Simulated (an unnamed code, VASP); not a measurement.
# Cross-check of BaS between VASP and the unnamed code

Aim: how closely do two programs agree when they are given the same cell, functional and k mesh? The cell is taken from a series of VASP runs on this material, whose earlier steps may have relaxed, scaled or displaced it; both programs get it as it stands.

Main program and level: unnamed code; plane waves, with VASP 6.6.1 beside it; elastic constants at LDA and relaxation of cell and atoms at r2SCAN.

## 1. Set-up

The structure is cubic, space group Fm-3m (No. 225). Conventional cell: a = 6.303 Å, b = 6.303 Å, c = 6.303 Å, α = 90.00°, β = 90.00°, γ = 90.00°. Ba has 6 S at 3.15 Å nearest. S has 6 Ba at 3.15 Å nearest. Farther neighbours and most contacts between anions are not listed.

Structure file:

```cif
data_structure
_symmetry_space_group_name_H-M 'Fm-3m'
_symmetry_Int_Tables_number 225
_cell_length_a 6.3028
_cell_length_b 6.3028
_cell_length_c 6.3028
_cell_angle_alpha 90.000
_cell_angle_beta 90.000
_cell_angle_gamma 90.000
_cell_volume 250.38
loop_
_atom_site_label
_atom_site_type_symbol
_atom_site_symmetry_multiplicity
_atom_site_Wyckoff_symbol
_atom_site_fract_x
_atom_site_fract_y
_atom_site_fract_z
_atom_site_occupancy
Ba1 Ba 4 a 0.00000 0.00000 0.00000 1
S1 S 4 b 0.50000 0.00000 0.00000 1
```

## 2. VASP: elastic constants, LDA

Elastic constants are differences of stresses under small strains, so they test the stress and the mesh.

Lines of VASP's logs that name or quote its potential files are left out.

Contents of INCAR:

```
SYSTEM = BaS
PREC = Accurate
ENCUT = 700
EDIFF = 1E-08
NELM = 100
ISMEAR = 0
SIGMA = 0.03
LREAL = .FALSE.
ALGO = Normal
GGA = CA
NBANDS = 14
LORBIT = 11
LWAVE = .FALSE.
LCHARG = .FALSE.
KPAR = 4
IBRION = 6
NFREE = 2
POTIM = 0.015
ISIF = 3
NSW = 1
```

Contents of POSCAR:

```
BaS
1.0
    0.0000000000      3.1514116079      3.1514116079
    3.1514116079      0.0000000000      3.1514116079
    3.1514116079      3.1514116079      0.0000000000
Ba S
1 1
Direct
    0.0000000000      0.0000000000      0.0000000000
    0.5000000000      0.5000000000      0.5000000000
```

Contents of KPOINTS:

```
Automatic mesh
0
Gamma
8 8 8
0 0 0
```

The projector-augmented-wave data sets are Ba_sv and S (LDA family, release 64).

Launch:

```sh
> mpirun -np 4 vasp_std
```

Numbers of over 12 decimals in the logs are rounded to 6 here.

Log:

```text
[banner, memory and clock lines left out]
running    4 mpi-ranks, on    1 nodes
 distrk:  each k-point on    1 cores,    4 groups
 distr:  one band on    1 cores,    1 groups

 POSCAR found type information on POSCAR BaS
 POSCAR found :  2 types and       2 ions
 LDA part: xc-table for (Slater(with rela. corr.)+CA(PZ))
 , standard interpolation
 POSCAR, INCAR and KPOINTS ok, starting setup
 FFT: planning ... GRIDC
 FFT: planning ... GRID_SOFT
 FFT: planning ... GRID
 WAVECAR not read
 entering main loop
       N       E                     dE             d eps       ncg     rms          rms(c)
DAV:   1     0.990488675582E+02    0.99049E+02   -0.84176E+03   812   0.128E+03
DAV:   2    -0.550389294041E+01   -0.10455E+03   -0.95563E+02  1074   0.195E+02
DAV:   3    -0.115670016137E+02   -0.60631E+01   -0.60132E+01  1162   0.501E+01
DAV:   4    -0.116912143441E+02   -0.12421E+00   -0.12417E+00  1068   0.694E+00
DAV:   5    -0.116927386237E+02   -0.15243E-02   -0.15240E-02  1170   0.661E-01    0.513E+00
DAV:   6    -0.112031618079E+02    0.48958E+00   -0.77848E-01   962   0.516E+00    0.359E+00
DAV:   7    -0.111801992340E+02    0.22963E-01   -0.15627E-01  1052   0.217E+00    0.198E+00
DAV:   8    -0.111758207665E+02    0.43785E-02   -0.19911E-02   908   0.855E-01    0.176E-01
DAV:   9    -0.111749167596E+02    0.90401E-03   -0.29894E-03   998   0.339E-01    0.131E-01
DAV:  10    -0.111750757286E+02   -0.15897E-03   -0.25733E-04   926   0.119E-01    0.303E-02
DAV:  11    -0.111750574444E+02    0.18284E-04   -0.63707E-05  1010   0.486E-02    0.144E-02
DAV:  12    -0.111750582279E+02   -0.78352E-06   -0.59050E-06   908   0.144E-02    0.101E-02
DAV:  13    -0.111750582772E+02   -0.49271E-07   -0.52320E-07   986   0.496E-03    0.729E-04
DAV:  14    -0.111750582525E+02    0.24682E-07   -0.78291E-08   986   0.211E-03    0.528E-04
DAV:  15    -0.111750582529E+02   -0.33492E-09   -0.66635E-09   576   0.558E-04
   1 F= -.11175058E+02 E0= -.11175058E+02  d E =-.313776E-19
[... from here on, the cycles between the ionic steps are left out ...]
   2 F= -.11170345E+02 E0= -.11170345E+02  d E =-.745876E-11
   3 F= -.11169488E+02 E0= -.11169488E+02  d E =-.251435E-14
   9 F= -.11174242E+02 E0= -.11174242E+02  d E =-.832236E-17
  10 F= -.11174242E+02 E0= -.11174242E+02  d E =-.831209E-17
  11 F= -.11174242E+02 E0= -.11174242E+02  d E =-.832270E-17
  12 F= -.11174242E+02 E0= -.11174242E+02  d E =-.831153E-17
  13 F= -.11174242E+02 E0= -.11174242E+02  d E =-.831785E-17
  14 F= -.11174804E+02 E0= -.11174804E+02  d E =-.300601E-19
  15 F= -.11174804E+02 E0= -.11174804E+02  d E =-.300574E-19
  16 F= -.11174804E+02 E0= -.11174804E+02  d E =-.300568E-19
 Finite differences progress:
  Degree of freedom:   8/  8
  Displacement:        1/  2
  Total:              15/ 16
 bond charge predicted
       N       E                     dE             d eps       ncg     rms          rms(c)
DAV:   1    -0.111732641210E+02    0.15403E-02   -0.70954E-01  1754   0.370E+00    0.299E-01
DAV:   2    -0.111750190900E+02   -0.17550E-02   -0.22250E-02  2114   0.851E-01    0.118E-01
DAV:   3    -0.111748620527E+02    0.15704E-03   -0.32249E-04  2042   0.113E-01    0.613E-02
DAV:   4    -0.111748064273E+02    0.55625E-04   -0.27228E-04  2030   0.884E-02    0.255E-02
DAV:   5    -0.111748088518E+02   -0.24245E-05   -0.33879E-05  1886   0.332E-02    0.143E-02
DAV:   6    -0.111748041589E+02    0.46929E-05   -0.94424E-06  2090   0.177E-02    0.152E-02
DAV:   7    -0.111748047082E+02   -0.54929E-06   -0.39875E-06  1946   0.106E-02    0.256E-02
DAV:   8    -0.111748044878E+02    0.22037E-06   -0.26873E-07  1976   0.296E-03    0.192E-02
DAV:   9    -0.111748044423E+02    0.45533E-07   -0.57556E-08  1952   0.132E-03    0.136E-02
DAV:  10    -0.111748044203E+02    0.22006E-07   -0.47884E-09  1054   0.398E-04    0.110E-02
DAV:  11    -0.111748043988E+02    0.21487E-07   -0.10110E-08  1342   0.563E-04    0.696E-03
DAV:  12    -0.111748043926E+02    0.61971E-08   -0.18808E-09   946   0.259E-04
  17 F= -.11174804E+02 E0= -.11174804E+02  d E =-.300723E-19
 Finite differences progress:
  Degree of freedom:   8/  8
  Displacement:        2/  2
  Total:              16/ 16
```

OUTCAR, selected parts (step 2):

```text
ion  position               nearest neighbor table
   1  0.000  0.000  0.000-   2 3.15   2 3.15   2 3.15   2 3.15   2 3.15   2 3.15
   2  0.500  0.500  0.500-   1 3.15   1 3.15   1 3.15   1 3.15   1 3.15   1 3.15

  LATTYP: Found a face centered cubic cell.
 ALAT       =     6.3028232158

 Subroutine GETGRP returns: Found 48 space group operations
 (whereof 48 operations were pure point group operations)

The static configuration has the point symmetry O_h .

 Found     29 irreducible k-points:

   k-points           NKPTS =     29   k-points in BZ     NKDIM =     29   number of bands    NBANDS=     14

   dimension x,y,z NGX =    40 NGY =   40 NGZ =   40
   dimension x,y,z NGXF=    80 NGYF=   80 NGZF=   80

   ENCUT  =  700.0 eV  51.45 Ry    7.17 a.u.   9.61  9.61  9.61*2*pi/ulx,y,z

   NELECT =      16.0000    total number of electrons

 k-points in reciprocal lattice and weights: Automatic mesh
   0.00000000  0.00000000  0.00000000       0.002
   0.12500000  0.00000000  0.00000000       0.016
   0.25000000  0.00000000  0.00000000       0.016
   0.37500000  0.00000000  0.00000000       0.016
   0.50000000  0.00000000  0.00000000       0.008
   0.12500000  0.12500000  0.00000000       0.012
   0.25000000  0.12500000  0.00000000       0.047
   0.37500000  0.12500000  0.00000000       0.047
   0.50000000  0.12500000  0.00000000       0.047
[...]
-0.37500000  0.50000000  0.12500000       0.023
  -0.25000000  0.50000000  0.25000000       0.012

 average (electrostatic) potential at core
       1 -35.7086       2 -88.1601

 E-fermi :   1.6363

 k-point     1 :       0.0000    0.0000    0.0000
  band No.  band energies     occupation
    ...
      4      -9.4916      2.00000
      5      -8.9202      2.00000
      6       1.4570      2.00000
      7       1.4570      2.00000
      8       1.4571      2.00000
      9       4.9671      0.00000
     10       5.1587      0.00000
     11       5.1592      0.00000
     12       5.1592      0.00000
     13       6.1874      0.00000
    ...

 k-point     2 :       0.1250    0.0000    0.0000
  band No.  band energies     occupation
    ...
      4      -9.4984      2.00000
      5      -8.5069      2.00000
      6       1.0028      2.00000
      7       1.2204      2.00000
      8       1.2208      2.00000
      9       5.1608      0.00000
     10       5.4064      0.00000
     11       5.4067      0.00000
     12       5.6083      0.00000
     13       6.6807      0.00000
    ...

 k-point     3 :       0.2500    0.0000    0.0000
  band No.  band energies     occupation
    ...
      4      -9.5146      2.00000
      5      -7.9772      2.00000
      6       0.1990      2.00000
      7       0.7608      2.00000
      8       0.7611      2.00000
      9       5.4033      0.00000
     10       6.0989      0.00000
     11       6.0989      0.00000
     12       6.8505      0.00000
     13       7.9025      0.00000
    ...

  Total        0.0095102      0.0046110      0.0046110      0.0000000      0.0000000      0.0000000
  in kB        0.2434180      0.1180223      0.1180223      0.0000000      0.0000000      0.0000000
  external PRESSURE =       0.1598209 kB  Pullay stress =       0.0000000 kB

  energy-cutoff  :      700.00
  volume of cell :       62.60
      direct lattice vectors                 reciprocal lattice vectors
     0.000000000  3.151411608  3.151411608    -0.158659059  0.158659059  0.158659059
     3.151411608  0.000000000  3.151411608     0.158659059 -0.158659059  0.158659059
     3.151411608  3.151411608  0.000000000     0.158659059  0.158659059 -0.158659059

 POSITION                                       TOTAL-FORCE (eV/Angst)
 -----------------------------------------------------------------------------------
      0.00000      0.00000      0.00000        -0.033864      0.000000      0.000000
      3.13641      3.15141      3.15141         0.033864      0.000000      0.000000
 -----------------------------------------------------------------------------------
    total drift:                               -0.000014     -0.000000     -0.000000

  FREE ENERGIE OF THE ION-ELECTRON SYSTEM (eV)
  ---------------------------------------------------
  free  energy   TOTEN  =       -11.1748043926 eV

  energy  without entropy=      -11.1748043926  energy(sigma->0) =      -11.17480439

  SYMMETRIZED ELASTIC MODULI (kBar)
 Direction    XX          YY          ZZ          XY          YZ          ZX
 --------------------------------------------------------------------------------
 XX        1171.3936    173.2754    173.2754      0.0000     -0.0000     -0.0000
 YY         173.2754   1171.3936    173.2754     -0.0000      0.0000      0.0000
 ZZ         173.2754    173.2754   1171.3936     -0.0000      0.0000      0.0000
 XY           0.0000     -0.0000     -0.0000    186.7646     -0.0000      0.0000
 YZ          -0.0000      0.0000      0.0000     -0.0000    186.7646      0.0000
 ZX          -0.0000      0.0000      0.0000      0.0000      0.0000    186.7646
 --------------------------------------------------------------------------------

 Eigenvectors and eigenvalues of the dynamical matrix
 ----------------------------------------------------

   1 f  =    4.607526 THz    28.949938 2PiTHz  153.690514 cm-1    19.055187 meV
             X         Y         Z           dx          dy          dz
      0.000000  0.000000  0.000000     0.000000    0.435266    0.000000
      3.151412  3.151412  3.151412     0.000000   -0.900302    0.000000

   2 f  =    4.607526 THz    28.949938 2PiTHz  153.690514 cm-1    19.055187 meV
             X         Y         Z           dx          dy          dz
      0.000000  0.000000  0.000000    -0.435266    0.000000    0.000000
      3.151412  3.151412  3.151412     0.900302    0.000000    0.000000

   3 f  =    4.607526 THz    28.949938 2PiTHz  153.690514 cm-1    19.055187 meV
             X         Y         Z           dx          dy          dz
      0.000000  0.000000  0.000000     0.000000    0.000000   -0.435266
      3.151412  3.151412  3.151412     0.000000    0.000000    0.900302

   4 f/i=    0.000925 THz     0.005809 2PiTHz    0.030839 cm-1     0.003824 meV
             X         Y         Z           dx          dy          dz
      0.000000  0.000000  0.000000     0.900302    0.000000    0.000000
      3.151412  3.151412  3.151412     0.435266    0.000000    0.000000

   5 f/i=    0.000925 THz     0.005809 2PiTHz    0.030839 cm-1     0.003824 meV
             X         Y         Z           dx          dy          dz
      0.000000  0.000000  0.000000     0.000000   -0.900302    0.000000
      3.151412  3.151412  3.151412     0.000000   -0.435266    0.000000

   6 f/i=    0.000925 THz     0.005809 2PiTHz    0.030839 cm-1     0.003824 meV
             X         Y         Z           dx          dy          dz
      0.000000  0.000000  0.000000     0.000000    0.000000    0.900302
      3.151412  3.151412  3.151412     0.000000    0.000000    0.435266

 ELASTIC MODULI CONTR FROM IONIC RELAXATION (kBar)
 Direction    XX          YY          ZZ          XY          YZ          ZX
 --------------------------------------------------------------------------------
 XX           0.0000      0.0000      0.0000      0.0000      0.0000      0.0000
 YY           0.0000      0.0000      0.0000      0.0000      0.0000      0.0000
 ZZ           0.0000      0.0000      0.0000      0.0000      0.0000      0.0000
 XY           0.0000      0.0000      0.0000      0.0000      0.0000      0.0000
 YZ           0.0000      0.0000      0.0000      0.0000      0.0000      0.0000
 ZX           0.0000      0.0000      0.0000      0.0000      0.0000      0.0000
 --------------------------------------------------------------------------------

 TOTAL ELASTIC MODULI (kBar)
 Direction    XX          YY          ZZ          XY          YZ          ZX
 --------------------------------------------------------------------------------
 XX        1171.3936    173.2754    173.2754      0.0000     -0.0000     -0.0000
 YY         173.2754   1171.3936    173.2754     -0.0000      0.0000      0.0000
 ZZ         173.2754    173.2754   1171.3936     -0.0000      0.0000      0.0000
 XY           0.0000     -0.0000     -0.0000    186.7646     -0.0000      0.0000
 YZ          -0.0000      0.0000      0.0000     -0.0000    186.7646      0.0000
 ZX          -0.0000      0.0000      0.0000      0.0000      0.0000    186.7646
 --------------------------------------------------------------------------------

 total charge
# of ion       s       p       d       tot
------------------------------------------
    1        2.012   5.607   0.308   7.928
    2        1.323   2.420   0.000   3.743
--------------------------------------------------
tot          3.335   8.027   0.308  11.670

[... 3 further parts left out ...]
```

CONTCAR:

```
BaS
   1.00000000000000
     0.0000000000000000    3.1514116079000001    3.1514116079000001
     3.1514116079000001    0.0000000000000000    3.1514116079000001
     3.1514116079000001    3.1514116079000001    0.0000000000000000
  Ba              S
     1     1
Direct
     0.0000000000000000    0.0000000000000000    0.0000000000000000
     0.5023798858839001    0.4976201141160999    0.4976201141160999
```

The last energy, forces, stress and levels in OUTCAR belong to the last displaced cell, not to the cell of POSCAR. Harder data sets than Ba_sv exist (the GW ones), and pressures, volumes and forces can shift noticeably with them.

(Continued in part 2 of 2.)

[Lines on the potential files, build, host, timing and source positions are cut from VASP's logs without a mark.]

[Logs are printed without paths, hosts, clocks, repeated set-up lines and the standing remarks that a program may print on its own settings, such as how far it seeks lower states.]

[Hosts, paths, dates, database ids (printed as entryN), source tags and the programs' standing remarks are cut or masked in the printed files.]
